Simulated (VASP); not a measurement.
**H3BrO (strained database structure), r²SCAN single-point calculation: the unnamed code's output and VASP's**

```xyz
5
Lattice="3.3606 -2.5218 0.1449 3.3606 2.5218 0.1449 -1.4813 0.0000 3.8354" Properties=species:S:1:pos:R:3 pbc="T T T"
H     1.5935    0.0000    1.4499
H     2.1999   -0.8290    2.7480
H     2.1999    0.8290    2.7480
Br   -1.3869    0.0000    3.8034
O     2.3022    0.0000    2.1725
```

The unnamed code printed

```
SCF 1 converged in 6 iterations: F = -3410.731270 eV  dr2 = 2.92e-8
  greatest PAW one-centre occupation: 0.910 electrons in one spin orbital (limit 2), on the Br atom at site 3 (counted from 0), in its partial waves of l = 0
NSCF: frozen V_eff on 8 k-points
SCF converged after 6 iterations
Free energy (F): -3410.731270 eV
Harris-Foulkes:  -3410.731270 eV  (|F-HF|=5.41e-8)
Internal energy: -3410.731270 eV  (E = F + TS)
E sigma→0 (E₀):  -3410.731270 eV
Fermi energy:    -0.271297 eV
--- Per-component energies (eV) ---
  E_band       = -127.121966
  E_kinetic    = 349.939983
  E_local      = -865.004557  (includes V_loc(G=0)·N_el)
  E_nonlocal   = 122.543494
  E_hartree    = 279.026521
  E_xc         = -349.559652
  E_vxc        = -257.478025  (∫ρ·V_xc dr)
  E_paw        = -2432.572113  (= ΣΔE_a)
  E_vpaw       = -50.701717  (= ΣTr[D̂ρ^β])
  E_aug_tail   = -0.000146  (compensation charges beyond the density's cutoff)
  E_vtau       = 15.525152  (kinetic-family band-sum trace: ∫τ·v_τ [+ j·A + Jᵃ·Aᵃ] dr)
  E_ewald      = -514.914665
  E_core_change = -0.190135  (= ΣΔE_core)
  E_smearing   = -0.000000  (= −TS)
  E_closure    = -0.000000  (closes the sum)
  Σ components = -3410.731270   (vs F -3410.731270, Δ=0.00e0)
--- Forces (eV/Å), atoms counted from 1 ---
  atom   1  H      0.01187926     0.00000000     0.01483258
  atom   2  H      0.00055609     0.01516750    -0.00954690
  atom   3  H      0.00055609    -0.01516750    -0.00954690
  atom   4  Br     0.01450726     0.00000000    -0.00763251
  atom   5  O     -0.02747968    -0.00000000     0.01187485
  max |Σ_I F_I| component: 1.90e-5 eV/Å
--- Stress (GPa, compression-positive) ---
       -0.036270       0.000000      -0.347228
        0.000000       0.078091      -0.000000
       -0.347227      -0.000000       0.074996
  P = ⅓ Tr σ = 0.0389 GPa (0.389 kbar)
--- Band table (eV; the first three rows and the last of 68) ---
  k-point 0: bands = ["-23.2708", "-13.5435", "-9.3558", "-9.3457", "-4.5383", "-0.8260", "-0.8097", "-0.2713", "4.6815", "8.4899", "8.5067", "9.9184", "10.0034"]
  k-point 1: bands = ["-23.2643", "-13.5739", "-9.3471", "-9.2612", "-4.5684", "-1.1703", "-0.8599", "-0.3878", "5.3389", "8.6255", "8.7295", "10.0045", "10.1771"]
  k-point 2: bands = ["-23.2512", "-13.6335", "-9.3294", "-9.0841", "-4.6318", "-1.8761", "-0.9287", "-0.4527", "6.6166", "8.8986", "9.0801", "10.0055", "10.4488"]
  k-point 67: bands = ["-23.2338", "-13.3273", "-9.4023", "-9.3789", "-4.7722", "-1.7280", "-1.5140", "-1.4978", "6.9451", "8.9450", "8.9951", "10.7609", "12.2936"]
```

Datasets and cutoffs are each program's own. VASP's cell holds 16 valence electrons and the unnamed code's 16. The unnamed code's stress includes a Pulay correction; VASP's doesn't.

Task: What does VASP give for the same cell and level of theory?

Result: gap between bands v and c 4.95 eV; least direct gap 4.95 eV; pressure -0.1 GPa; largest force 0.09 eV/Å.

From OUTCAR

```
k-points           NKPTS =     68   k-points in BZ     NKDIM =     68   number of bands    NBANDS=     16

   NELECT =      16.0000    total number of electrons

   dimension x,y,z NGX =    32 NGY =   32 NGZ =   32
   dimension x,y,z NGXF=    64 NGYF=   64 NGZF=   64

  energy-cutoff  :      520.00
  volume of cell :       66.09
      direct lattice vectors                 reciprocal lattice vectors
     3.360561705 -2.521795372  0.144888226     0.146347836 -0.198271440  0.056519900
     3.360561705  2.521795372  0.144888226     0.146347836  0.198271440  0.056519900
    -1.481259223  0.000000000  3.835446986    -0.011056901  0.000000000  0.256455602

 k-points in reciprocal lattice and weights: KPOINTS created by Atomic Simulation Env
   0.00000000  0.00000000  0.00000000       0.005
   0.16666667 -0.00000000 -0.00000000       0.019
   0.33333333 -0.00000000  0.00000000       0.019
   0.50000000 -0.00000000 -0.00000000       0.009
   0.16666667  0.16666667 -0.00000000       0.009
   0.33333333  0.16666667  0.00000000       0.019
   0.50000000  0.16666667 -0.00000000       0.019
  -0.33333333  0.16666667  0.00000000       0.019
   ...

 E-fermi :  -1.6295

 k-point     1 :       0.0000    0.0000    0.0000
  band No.  band energies     occupation
      1     -24.7049      2.00000
      2     -14.9971      2.00000
      3     -10.7789      2.00000
      4     -10.7689      2.00000
      5      -5.9202      2.00000
      6      -2.2696      2.00000
      7      -2.2535      2.00000
      8      -1.7116      2.00000
      9       3.2415      0.00000
     10       7.0493      0.00000
     11       7.0663      0.00000
     12       8.4737      0.00000
     13       8.5593      0.00000
     14      11.3158      0.00000
     15      11.8083      0.00000
     16      13.0508      0.00000

 k-point     2 :       0.1667   -0.0000   -0.0000
  band No.  band energies     occupation
      1     -24.6989      2.00000
      2     -15.0332      2.00000
      3     -10.7658      2.00000
      4     -10.6850      2.00000
      5      -5.9456      2.00000
      6      -2.6382      2.00000
      7      -2.2861      2.00000
      8      -1.7898      2.00000
      9       3.8904      0.00000
     10       7.1712      0.00000
     11       7.2315      0.00000
     12       8.6190      0.00000
     13       8.7039      0.00000
     14      10.6336      0.00000
     15      11.8527      0.00000
     16      12.6377      0.00000

 k-point     3 :       0.3333   -0.0000    0.0000
  band No.  band energies     occupation
      1     -24.6871      2.00000
      2     -15.1031      2.00000
      3     -10.7547      2.00000
      4     -10.4951      2.00000
      5      -6.0000      2.00000
      6      -3.3081      2.00000
      7      -2.3435      2.00000
      8      -1.8615      2.00000
      9       5.1475      0.00000
     10       7.3570      0.00000
     11       7.6455      0.00000
     12       8.6821      0.00000
     13       9.0260      0.00000
     14       9.9677      0.00000
     15      11.4093      0.00000
     16      12.3508      0.00000

 k-point     4 :       0.5000   -0.0000   -0.0000
  band No.  band energies     occupation
      1     -24.6810      2.00000
      2     -15.1370      2.00000
      3     -10.7492      2.00000
      4     -10.3958      2.00000
      5      -6.0300      2.00000
      6      -3.6041      2.00000
      7      -2.3724      2.00000
      8      -1.8867      2.00000
      9       5.7830      0.00000
     10       7.6399      0.00000
     11       8.0251      0.00000
     12       8.5626      0.00000
     13       9.0399      0.00000
     14       9.3405      0.00000
     15      10.9254      0.00000
     16      12.8973      0.00000

 k-point     5 :       0.1667    0.1667   -0.0000
  band No.  band energies     occupation
      1     -24.6963      2.00000
      2     -15.0083      2.00000
      3     -10.8091      2.00000
      4     -10.6745      2.00000
      5      -5.9735      2.00000
      6      -2.6271      2.00000
      7      -2.3771      2.00000
      8      -1.8621      2.00000
      9       4.1122      0.00000
     10       7.0305      0.00000
     11       7.7420      0.00000
     12       8.3969      0.00000
     13       8.5212      0.00000
     14      10.0915      0.00000
     15      11.3095      0.00000
     16      13.2617      0.00000

 k-point     6 :       0.3333    0.1667    0.0000
  band No.  band energies     occupation
      1     -24.6862      2.00000
      2     -15.0427      2.00000
      3     -10.8051      2.00000
      4     -10.5670      2.00000
      5      -6.0472      2.00000
      6      -3.0909      2.00000
      7      -2.4152      2.00000
      8      -1.9154      2.00000
      9       5.0772      0.00000
     10       6.7667      0.00000
     11       7.9366      0.00000
     12       8.4908      0.00000
     13       8.8494      0.00000
     14       9.9645      0.00000
     15      11.3258      0.00000
     16      12.8726      0.00000

 ...

  Total       -0.1091840      0.0175731     -0.0010857      0.0000000      0.0000000     -0.1050586
  in kB       -2.6468551      0.4260086     -0.0263204      0.0000000      0.0000000     -2.5468462
  external PRESSURE =      -0.7490557 kB  Pullay stress =       0.0000000 kB

 POSITION                                       TOTAL-FORCE (eV/Angst)
 -----------------------------------------------------------------------------------
      1.59352      0.00000      1.44992        -0.012125      0.000000     -0.070596
      2.19994     -0.82899      2.74796         0.032530     -0.057834      0.022463
      2.19994      0.82899      2.74796         0.032530      0.057834      0.022463
     -1.38687      0.00000      3.80343         0.026387      0.000000     -0.013053
      2.30224      0.00000      2.17246        -0.079322      0.000000      0.038723
 -----------------------------------------------------------------------------------
    total drift:                                0.001221     -0.000000     -0.000191

  FREE ENERGIE OF THE ION-ELECTRON SYSTEM (eV)
  ---------------------------------------------------
  free  energy   TOTEN  =       -33.6530009828 eV

  energy  without entropy=      -33.6530009828  energy(sigma->0) =      -33.65300098
```

Timing: the r2SCAN single point behind this (5 atoms in its input) took 2.1 min of wall time on one MPI rank of Intel Xeon Platinum 8488C. The command was `mpirun -np 1 vasp_std`. The host was shared with other jobs, which can slow a run.
